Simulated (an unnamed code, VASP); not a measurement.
**SiRu in two plane-wave programs**

One calculation is typed for both programs; each brings its own data sets. How far apart do they land? The cell is taken from a series of runs on this material, whose earlier steps may have relaxed, scaled, displaced or heated it; both programs get it as it stands.

Main program and level: unnamed code; plane waves, with VASP 6.6.1 beside it; r2SCAN and r2SCAN with rVV10.

**1. Starting point**

It takes space group Pm-3m (No. 221, cubic). The conventional cell has a = 2.916 Å, b = 2.916 Å, c = 2.916 Å, α = 90.00°, β = 90.00°, γ = 90.00°. Si has 8 Ru at 2.53 Å nearest. Nearest to Ru lie 8 Si at 2.53 Å. Farther neighbours are not listed.

Coordinates:

```cif
data_structure
_symmetry_space_group_name_H-M 'P 1'
_symmetry_Int_Tables_number 1
_cell_length_a 2.9161
_cell_length_b 2.9161
_cell_length_c 2.9161
_cell_angle_alpha 90.000
_cell_angle_beta 90.000
_cell_angle_gamma 90.000
_cell_volume 24.80
loop_
_atom_site_label
_atom_site_type_symbol
_atom_site_fract_x
_atom_site_fract_y
_atom_site_fract_z
_atom_site_occupancy
Si1 Si 0.50000 0.50000 0.50000 1
Ru2 Ru 0.00000 0.00000 0.00000 1
```

**2. The unnamed code: relaxation of cell and atoms, r2SCAN**

The unnamed code runs on its default PAW (the set named soft_2) files.

The relaxed volume is the usual yardstick between codes: in a stiff, nearly cubic crystal its relative difference is about their pressure difference at one cell divided by the bulk modulus.

Input file input.yaml:

```yaml
crystal:
  lattice:
    - [2.91612407, 0.0, 0.0]
    - [0.0, 2.91612407, 0.0]
    - [0.0, 0.0, 2.91612407]
  atoms:
    - { symbol: Si, position: [0.5, 0.5, 0.5] }
    - { symbol: Ru, position: [0.0, 0.0, 0.0] }
kpoints:
  mp_grid: { grid: [12, 12, 12] }
hamiltonian:
  xc: r2scan
scf:
  occupations: { method: gaussian, width: 0.1 }
output:
  forces: true
  stress: true
  eigenvalues: true
relax:
  adjacent_minimum: "off"
  f_tol: 0.005
  max_steps: 60
  cell: { stress_tol: 0.03 }
```

Started as:

```bash
$ dft run input.yaml --threads 4 --pin off --max-ram 8192MiB --backend cpu --events-out ev --progress --plain --runs-dir out
```

Numbers of over 12 decimals in the logs are rounded to 6 here.

Log:

```text
Engine: dft, aarch64-unknown-linux-gnu
Pseudopotentials: kind: paw
Pseudopotential: Si, paw, valence charge 4, recommended cutoff 500 eV (meta_gga), Si.paw
Pseudopotential: Ru, paw, valence charge 16, recommended cutoff 500 eV (meta_gga), Ru.paw
Functional definition: r2SCAN
  parameter k0 = 0.174
  parameter k1 = 0.065
  parameter a1 = 4.9479
  exchange = r2scan_x(k0 = k0, k1 = k1, a1 = a1)
  correlation = r2scan_c
Crystal: 2 atoms, lattice volume = 24.798 Å³
Basis set: ecut = 500 eV, 619 PW (Γ), exchange–correlation on 96×96×96 points (64 copies of the dense FFT grid, shifted against one another)
Bands: 14, of which v1, the nominal top of the filled ones, is band 10 counted from 1 (9 counted from 0)
Symmetry: 48 space group operations
Space group: Pm-3m (ITA 221), of the structure as read, at distance tolerance 2.9e-5 Å
k-points: 84 of 1728
Non-local potential: Si, projectors of the file, l = 0: 2, l = 1: 2, l = 2: 2
Non-local potential: Ru, projectors of the file, l = 0: 3, l = 1: 2, l = 2: 2, l = 3: 1
PAW form: soft (Blöchl's): semilocal exchange-correlation on the pseudo side does not see the compensation charge
PAW frozen core: Si, regenerated for the run's functional (the file was generated under x = pbe(κ = 0.804, μ = 0.219515), c = pbe(β = 0.066725))
PAW frozen core: Ru, regenerated for the run's functional (the file was generated under x = pbe(κ = 0.804, μ = 0.219515), c = pbe(β = 0.066725))
PAW one-centre angular grid: Si, 302 points (default); XC on 160 Gauss nodes
PAW one-centre angular grid: Ru, 590 points (default); XC on 160 Gauss nodes
Initial density: superposition of atomic densities (neutral atoms: chi_scale 0, normalization atom), corrected by the library's trained network
Initial wavefunctions: pseudopotential atomic-orbital guess
Functional: x = r2scan, c = r2scan; τ floored in thin density (d = 2e-4 eV/Å³)
SCF iter   1: F=—  HF=-6531.053741 eV  |F-HF|=—  |Δ(HF+E_count)|=         —  Δρ=9.14e-3  dr2=1.25e-2  dr2_τ=2.47e-2  ethr=1.77e-3  ⟨swp⟩=5.1  Hψ=6812  notcnv=0
preconditioner: auto → none  [insulator: Δε(μ)=0.104 eV  Ē_g=9.564 eV  σ=0.100 eV  W_gap=0.53  n_scr=6 (ndim 8)  ℏωp=25.8 eV  f_vac=0.000  D(μ)=0.34/eV (n_scr^D=0)  ε∞_Penn≈8.3]
SCF iter   2: F=—  HF=-6531.068585 eV  |F-HF|=—  |Δ(HF+E_count)|=   1.48e-2  Δρ=4.30e-3  dr2=2.37e-3  dr2_τ=8.11e-5  ethr=6.23e-5  ⟨swp⟩=2.0  Hψ=2879  notcnv=0
SCF iter   3: F=—  HF=-6531.068633 eV  |F-HF|=—  |Δ(HF+E_count)|=   4.75e-5  Δρ=3.86e-4  dr2=1.67e-5  dr2_τ=3.64e-6  ethr=1.18e-5  ⟨swp⟩=2.7  Hψ=2198  notcnv=0
SCF iter   4: F=—  HF=-6531.068642 eV  |F-HF|=—  |Δ(HF+E_count)|=   9.56e-6  Δρ=1.92e-4  dr2=9.18e-6  dr2_τ=7.12e-7  ethr=8.37e-8  ⟨swp⟩=2.0  Hψ=1991  notcnv=0
SCF iter   5: F=—  HF=-6531.068641 eV  |F-HF|=—  |Δ(HF+E_count)|=   9.42e-7  Δρ=1.04e-4  dr2=1.55e-6  dr2_τ=2.22e-7  ethr=4.59e-8  ⟨swp⟩=2.4  Hψ=1693  notcnv=0
SCF iter   6: F=-6531.068642 eV  HF=-6531.068642 eV  |F-HF|=3.11e-8  |Δ(HF+E_count)|=   5.77e-7  Δρ=1.70e-5  dr2=1.90e-8  dr2_τ=2.61e-9  ethr=5.00e-10  ⟨swp⟩=3.2  Hψ=5174  notcnv=0
SCF 1 converged in 6 iterations: F = -6531.068642 eV  dr2 = 1.90e-8
  greatest PAW one-centre occupation: 0.998 electrons in one spin orbital (limit 2), on the Ru atom at site 1 (counted from 0), in its partial waves of l = 1
relax step   1: F+E_penalty+E_count = -6531.06864206 eV  Δ(F+E_penalty+E_count) = +0.000e0 eV  max|allowed force component| = 1.512e-30 eV/Å  Δτ_max = 0.0000 Å  P = -1.109 GPa  Ω = 24.798 Å³  (6 SCF iters, dr2 threshold 1.00e-7 eV, accepted)
[...]
relax step   2: F+E_penalty+E_count = -6531.06902446 eV  Δ(F+E_penalty+E_count) = -3.824e-4 eV  max|allowed force component| = 6.574e-32 eV/Å  Δτ_max = 0.0000 Å  P = +0.197 GPa  Ω = 24.681 Å³  energy of the carried Pulay correction = +4.584e-5 eV  (5 SCF iters, dr2 threshold 2.00e-7 eV, accepted)
[...]
relax step   3: F+E_penalty+E_count = -6531.06902828 eV  Δ(F+E_penalty+E_count) = -3.822e-6 eV  max|allowed force component| = 3.188e-30 eV/Å  Δτ_max = 0.0000 Å  P = -0.002 GPa  Ω = 24.698 Å³  energy of the carried Pulay correction = +3.895e-5 eV  (3 SCF iters, dr2 threshold 9.67e-8 eV, accepted)
[...]
relax step   4: F+E_penalty+E_count = -6531.06898399 eV  Δ(F+E_penalty+E_count) = +4.429e-5 eV  max|allowed force component| = 9.203e-31 eV/Å  Δτ_max = 0.0000 Å  P = -0.003 GPa  Ω = 24.698 Å³  stress off target by 2.84e-3 GPa  SCF on the basis re-selected at this cell (its energy is not comparable with the rows above)  (5 SCF iters)
basis re-selected at this cell: Δ(F+E_penalty+E_count) = +4.429e-5 eV, ΔP = -0.001 GPa vs the last step (what re-selecting the basis moved, of the pressure what is left beyond the Pulay correction that the steps carried, after the strain that the cell walked since its last selection, with what the two solves' SCF thresholds leave and, on support functions, any second-order correction that the steps lacked; it is no m [...]
SCF converged after 5 iterations
Free energy (F): -6531.068984 eV
Harris-Foulkes:  -6531.068984 eV  (|F-HF|=2.73e-12)
Internal energy: -6531.067361 eV  (E = F + TS)
E sigma→0 (E₀):  -6531.068173 eV
Entropy (-TS):   -0.001623 eV (-0.811 meV/atom)
Fermi energy:    19.795733 eV
--- Per-component energies (eV) ---
  E_band       = -81.564324
  E_kinetic    = 563.275839
  E_local      = -1643.097366  (includes V_loc(G=0)·N_el)
  E_nonlocal   = 366.813658
  E_hartree    = 582.115905
  E_xc         = -239.028747
  E_vxc        = -322.354720  (∫ρ·V_xc dr)
  E_paw        = -3999.008076  (= ΣΔE_a)
  E_vpaw       = -231.886532  (= ΣTr[D̂ρ^β])
  E_aug_tail   = 0.000105  (compensation charges beyond the density's cutoff)
  E_vtau       = 21.452869  (kinetic-family band-sum trace: ∫τ·v_τ [+ j·A + Jᵃ·Aᵃ] dr)
  E_ewald      = -2161.751290
  E_core_change = -0.387389  (= ΣΔE_core)
  E_smearing   = -0.001623  (= −TS)
  E_closure    = 0.000000  (closes the sum)
  Σ components = -6531.068984   (vs F -6531.068984, Δ=0.00e0)
--- Forces (eV/Å), atoms counted from 1 ---
  atom   1  Si     0.00000000     0.00000000     0.00000000
  atom   2  Ru     0.00000000     0.00000000    -0.00000000
  max |Σ_I F_I| component: 1.84e-30 eV/Å
--- Stress (GPa, compression-positive) ---
       -0.002837      -0.000000       0.000000
       -0.000000      -0.002837      -0.000000
        0.000000      -0.000000      -0.002837
  P = ⅓ Tr σ = -0.0028 GPa (-0.028 kbar)
--- Band table (eV; the first three rows and the last of 84) ---
  k-point 0: bands = [... 6 lower, 14.3024, 18.6783, 18.6783, 18.6783, 22.5211, 22.5211, 22.5211, 29.4877]
  k-point 1: bands = [... 6 lower, 14.3635, 18.3819, 18.3819, 18.7010, 22.0178, 22.9212, 22.9212, 29.1270]
  k-point 2: bands = [... 6 lower, 14.5370, 17.7494, 17.7494, 18.7637, 21.0751, 23.8707, 23.8707, 28.2322]
  k-point 83: bands = [... 6 lower, 12.0725, 16.6181, 20.6001, 20.6001, 22.5832, 22.5832, 22.5832, 26.4381]
--- Relaxed structure (3 steps of the walk, 3 accepted, 1 SCFs on fresh bases) ---
  F+E_penalty+E_count = -6531.06898399 eV   max|allowed force component| = 9.203e-31 eV/Å   (the final SCF, on the basis selected at the relaxed cell)
  cell:  # Å, volume = 24.6983 Å³
    - [2.912209, 0, 0.0]
    - [0, 2.912209, 0]
    - [0, 0, 2.912209]
  atoms:
    - { symbol: Si, position: [0.500000, 0.500000, 0.500000] }
    - { symbol: Ru, position: [0, 0, 0] }
```

Wall time 4.9 s (4 threads of Arm Neoverse V1, shared host); peak memory 0.4 GiB.

The column dr2 measures how far the density is from self-consistency, as an energy; F and HF (Harris–Foulkes) agree once it is small.

**3. VASP: relaxation of cell and atoms, r2SCAN**

The same cell, functional, mesh and smearing now go to VASP, with its own data sets.

Lines of VASP's logs that name or quote its potential files are left out.

Input file INCAR:

```
SYSTEM = SiRu
PREC = Accurate
ENCUT = 550
EDIFF = 1E-07
NELM = 120
ISMEAR = 0
SIGMA = 0.1
LREAL = .FALSE.
ALGO = Normal
METAGGA = R2SCAN
LASPH = .TRUE.
NBANDS = 15
LORBIT = 11
LWAVE = .FALSE.
LCHARG = .FALSE.
ISIF = 3
IBRION = 2
NSW = 80
EDIFFG = -0.005
GGA_COMPAT = .FALSE.
NELMIN = 4
LMIXTAU = .TRUE.
KPAR = 2
```

Input file POSCAR:

```
SiRu
1.0
    2.9161240000      0.0000000000      0.0000000000
    0.0000000000      2.9161240000      0.0000000000
    0.0000000000      0.0000000000      2.9161240000
Si Ru
1 1
Direct
    0.5000000000      0.5000000000      0.5000000000
    0.0000000000      0.0000000000      0.0000000000
```

Input file KPOINTS:

```
Automatic mesh
0
Gamma
12 12 12
0 0 0
```

The projector-augmented-wave data sets are Si and Ru_pv (PBE family, release 64).

Started as:

```bash
$ mpirun -np 2 vasp_std
```

Log:

```text
[banner, memory and clock lines left out]
running    2 mpi-ranks, on    1 nodes
 distrk:  each k-point on    1 cores,    2 groups
 distr:  one band on    1 cores,    1 groups

 POSCAR found type information on POSCAR SiRu
 POSCAR found :  2 types and       2 ions
|                                                                             |
|               ----> ADVICE to this user running VASP <----                  |
|                                                                             |
|     You enforced a specific xc type in the INCAR file but a different       |
|     [... a line on the potential file left out ...]
|     I HOPE YOU KNOW WHAT YOU ARE DOING!                                     |
|                                                                             |

 LDA part: xc-table for (None), standard interpolation
 POSCAR, INCAR and KPOINTS ok, starting setup
 FFT: planning ... GRIDC
 FFT: planning ... GRID_SOFT
 FFT: planning ... GRID
 WAVECAR not read
 entering main loop
       N       E                     dE             d eps       ncg     rms          rms(c)
DAV:   1     0.109187363229E+03    0.10919E+03   -0.10803E+04  2536   0.128E+03
DAV:   2    -0.384974274434E+02   -0.14768E+03   -0.14237E+03  2800   0.342E+02
DAV:   3    -0.409921469290E+02   -0.24947E+01   -0.24832E+01  3227   0.463E+01
DAV:   4    -0.410037401597E+02   -0.11593E-01   -0.11586E-01  2934   0.343E+00
DAV:   5    -0.410038489431E+02   -0.10878E-03   -0.10878E-03  3296   0.300E-01    0.202E+01
DAV:   6    -0.354864461643E+02    0.55174E+01   -0.65997E+00  2597   0.305E+01    0.394E+00
DAV:   7    -0.354632160672E+02    0.23230E-01   -0.71499E-01  2583   0.994E+00    0.383E+00
DAV:   8    -0.354743979507E+02   -0.11182E-01   -0.31387E-02  2702   0.212E+00    0.120E+00
DAV:   9    -0.354820345219E+02   -0.76366E-02   -0.34120E-02  2807   0.184E+00    0.432E-01
DAV:  10    -0.354831980923E+02   -0.11636E-02   -0.25219E-03  2716   0.517E-01    0.172E-01
DAV:  11    -0.354832873387E+02   -0.89246E-04   -0.38794E-04  2898   0.215E-01    0.459E-02
DAV:  12    -0.354832828943E+02    0.44445E-05   -0.86601E-05  2583   0.112E-01    0.242E-02
DAV:  13    -0.354832339318E+02    0.48962E-04   -0.16185E-05  2800   0.479E-02    0.846E-03
DAV:  14    -0.354832343346E+02   -0.40284E-06   -0.12287E-06  2954   0.118E-02    0.172E-03
DAV:  15    -0.354832346551E+02   -0.32045E-06   -0.28466E-07  2744   0.550E-03    0.895E-04
DAV:  16    -0.354832347646E+02   -0.10953E-06   -0.40478E-08  1435   0.224E-03    0.560E-04
DAV:  17    -0.354832347830E+02   -0.18403E-07   -0.74731E-09  1393   0.971E-04
   1 F= -.35483235E+02 E0= -.35482388E+02  d E =-.354832E+02
 curvature:   0.00 expect dE= 0.000E+00 dE for cont linesearch  0.000E+00
 trial: gam= 0.00000 g(F)=  0.000E+00 g(S)=  0.144E-03 ort = 0.000E+00 (trialstep = 0.100E+01)
 search vector abs. value=  0.144E-03
 bond charge predicted
       N       E                     dE             d eps       ncg     rms          rms(c)
DAV:   1    -0.354864323037E+02   -0.31975E-02   -0.49916E-02  2541   0.279E+00    0.543E-01
DAV:   2    -0.354834460497E+02    0.29863E-02   -0.14813E-02  2534   0.136E+00    0.154E-01
DAV:   3    -0.354831670339E+02    0.27902E-03   -0.67335E-04  2562   0.293E-01    0.428E-02
DAV:   4    -0.354831523863E+02    0.14648E-04   -0.13346E-04  2793   0.731E-02    0.127E-02
DAV:   5    -0.354831570319E+02   -0.46456E-05   -0.19375E-05  2716   0.485E-02    0.141E-02
DAV:   6    -0.354831411263E+02    0.15906E-04   -0.22776E-05  2695   0.504E-02    0.642E-03
DAV:   7    -0.354831608089E+02   -0.19683E-04   -0.99686E-06  2646   0.338E-02    0.310E-03
DAV:   8    -0.354831608061E+02    0.27710E-08   -0.46135E-07  2863   0.712E-03
   2 F= -.35483161E+02 E0= -.35482333E+02  d E =0.739769E-04
 trial-energy change:    0.000074  1 .order    0.000079   -0.000144    0.000302
 step:   0.3383(harm=  0.3219)  dis= 0.00000  next Energy=   -35.483259 (dE=-0.245E-04)
 bond charge predicted
       N       E                     dE             d eps       ncg     rms          rms(c)
DAV:   1    -0.354847040406E+02   -0.15432E-02   -0.21904E-02  2541   0.185E+00    0.355E-01
DAV:   2    -0.354833983390E+02    0.13057E-02   -0.65961E-03  2534   0.907E-01    0.102E-01
DAV:   3    -0.354832665117E+02    0.13183E-03   -0.30450E-04  2534   0.197E-01    0.282E-02
DAV:   4    -0.354832571383E+02    0.93735E-05   -0.59596E-05  2786   0.485E-02    0.830E-03
DAV:   5    -0.354832589374E+02   -0.17991E-05   -0.84163E-06  2681   0.321E-02    0.901E-03
DAV:   6    -0.354832511908E+02    0.77466E-05   -0.92363E-06  2702   0.322E-02    0.440E-03
DAV:   7    -0.354832592795E+02   -0.80887E-05   -0.44076E-06  2632   0.226E-02    0.220E-03
DAV:   8    -0.354832594254E+02   -0.14587E-06   -0.20948E-07  2499   0.477E-03    0.546E-04
DAV:   9    -0.354832595206E+02   -0.95242E-07   -0.10685E-08  1288   0.111E-03
   3 F= -.35483260E+02 E0= -.35482419E+02  d E =-.247376E-04
 curvature:  -0.16 expect dE=-0.214E-07 dE for cont linesearch -0.214E-07
 trial: gam= 0.00000 g(F)=  0.296E-68 g(S)=  0.133E-06 ort =-0.437E-05 (trialstep = 0.868E+00)
 search vector abs. value=  0.133E-06
 reached required accuracy - stopping structural energy minimisation
```

OUTCAR, selected parts (step 3):

```text
ion  position               nearest neighbor table
   1  0.500  0.500  0.500-   2 2.53   2 2.53   2 2.53   2 2.53   2 2.53   2 2.53   2 2.53   2 2.53

  LATTYP: Found a simple cubic cell.
 ALAT       =     2.9161240000

 Subroutine GETGRP returns: Found 48 space group operations
 (whereof 48 operations were pure point group operations)

The static configuration has the point symmetry O_h .

 Found     84 irreducible k-points:

   k-points           NKPTS =     84   k-points in BZ     NKDIM =     84   number of bands    NBANDS=     15

   dimension x,y,z NGX =    24 NGY =   24 NGZ =   24
   dimension x,y,z NGXF=    48 NGYF=   48 NGZF=   48

   ENCUT  =  550.0 eV  40.42 Ry    6.36 a.u.   5.58  5.58  5.58*2*pi/ulx,y,z

   NELECT =      18.0000    total number of electrons

 k-points in reciprocal lattice and weights: Automatic mesh
   0.00000000  0.00000000  0.00000000       0.001
   0.08333333  0.00000000  0.00000000       0.003
   0.16666667  0.00000000  0.00000000       0.003
   0.25000000  0.00000000  0.00000000       0.003
   0.33333333  0.00000000  0.00000000       0.003
   0.41666667  0.00000000  0.00000000       0.003
   0.50000000  0.00000000  0.00000000       0.002
   0.08333333  0.08333333  0.00000000       0.007
   0.16666667  0.08333333  0.00000000       0.014
[...]
0.50000000  0.50000000  0.41666667       0.003
   0.50000000  0.50000000  0.50000000       0.001

 average (electrostatic) potential at core
       1 -79.8580       2 -71.5493

 E-fermi :  13.5309

 k-point     1 :       0.0000    0.0000    0.0000
  band No.  band energies     occupation
    ...
      5       8.0664      2.00000
      6       8.0664      2.00000
      7      12.4273      2.00000
      8      12.4273      2.00000
      9      12.4273      2.00000
     10      16.2457      0.00000
     11      16.2457      0.00000
     12      16.2457      0.00000
     13      22.6330      0.00000
     14      23.2458      0.00000
    ...

 k-point     2 :       0.0833    0.0000    0.0000
  band No.  band energies     occupation
    ...
      5       8.0716      2.00000
      6       8.1273      2.00000
      7      12.1307      2.00000
      8      12.1307      2.00000
      9      12.4499      2.00000
     10      15.7437      0.00000
     11      16.6458      0.00000
     12      16.6458      0.00000
     13      22.6331      0.00000
     14      22.8897      0.00000
    ...

 k-point     3 :       0.1667    0.0000    0.0000
  band No.  band energies     occupation
    ...
      5       7.9857      2.00000
      6       8.3005      2.00000
      7      11.4988      2.00000
      8      11.4988      2.00000
      9      12.5124      2.00000
     10      14.8043      0.00000
     11      17.5948      0.00000
     12      17.5948      0.00000
     13      22.0033      0.00000
     14      22.6332      0.00000
    ...

  Total        0.0013548      0.0013548      0.0013548     -0.0000000     -0.0000000      0.0000000
  in kB        0.0876265      0.0876265      0.0876265     -0.0000000     -0.0000000      0.0000000
  external PRESSURE =       0.0876265 kB  Pullay stress =       0.0000000 kB

  energy-cutoff  :      550.00
  volume of cell :       24.77
      direct lattice vectors                 reciprocal lattice vectors
     2.915064210  0.000000000 -0.000000000     0.343045617  0.000000000  0.000000000
     0.000000000  2.915064210  0.000000000    -0.000000000  0.343045617 -0.000000000
     0.000000000  0.000000000  2.915064210     0.000000000  0.000000000  0.343045617

 POSITION                                       TOTAL-FORCE (eV/Angst)
 -----------------------------------------------------------------------------------
      1.45753      1.45753      1.45753         0.000000     -0.000000      0.000000
      0.00000      0.00000      0.00000         0.000000      0.000000      0.000000
 -----------------------------------------------------------------------------------
    total drift:                                0.000000      0.000000      0.000000

  FREE ENERGIE OF THE ION-ELECTRON SYSTEM (eV)
  ---------------------------------------------------
  free  energy   TOTEN  =       -35.4832595206 eV

  energy  without entropy=      -35.4815779867  energy(sigma->0) =      -35.48241875

 reached required accuracy - stopping structural energy minimisation

 total charge
# of ion       s       p       d       tot
------------------------------------------
    1        0.709   0.847   0.000   1.557
    2        0.334   6.325   6.245  12.903
--------------------------------------------------
tot          1.043   7.172   6.245  14.460

[... 3 further parts left out ...]
```

**4. Comparison**

Known differences besides the potentials themselves: VASP keeps PBE cores, the unnamed code makes them for the functional; the data sets hold 20 valence electrons in the unnamed code (on its default PAW (the set named soft_2) files) and 18 in VASP; the cutoff is 500 eV in the unnamed code and 550 eV in VASP; the unnamed code adds a Pulay correction to the stress that steers its cell, VASP none. Total energies have different zeros and are not compared.

The two programs side by side:

```tsv
quantity	unnamed code	VASP	difference
volume (Å³)	24.70	24.77	-0.29 %
edge a after relaxation, in the typed setting (Å)	2.912	2.915	-0.10 %
```

(Part 1 of 2 ends here.)

[Lines on the potential files, build, host, timing and source positions are cut from VASP's logs without a mark.]

[Logs are printed without paths, hosts, clocks, repeated set-up lines and the standing remarks that a program may print on its own settings, such as how far it seeks lower states.]

[Hosts, paths, dates, database ids (printed as entryN), source tags and the programs' standing remarks are cut or masked in the printed files.]

[VASP runs that did not converge can be left out without a line of their own.]
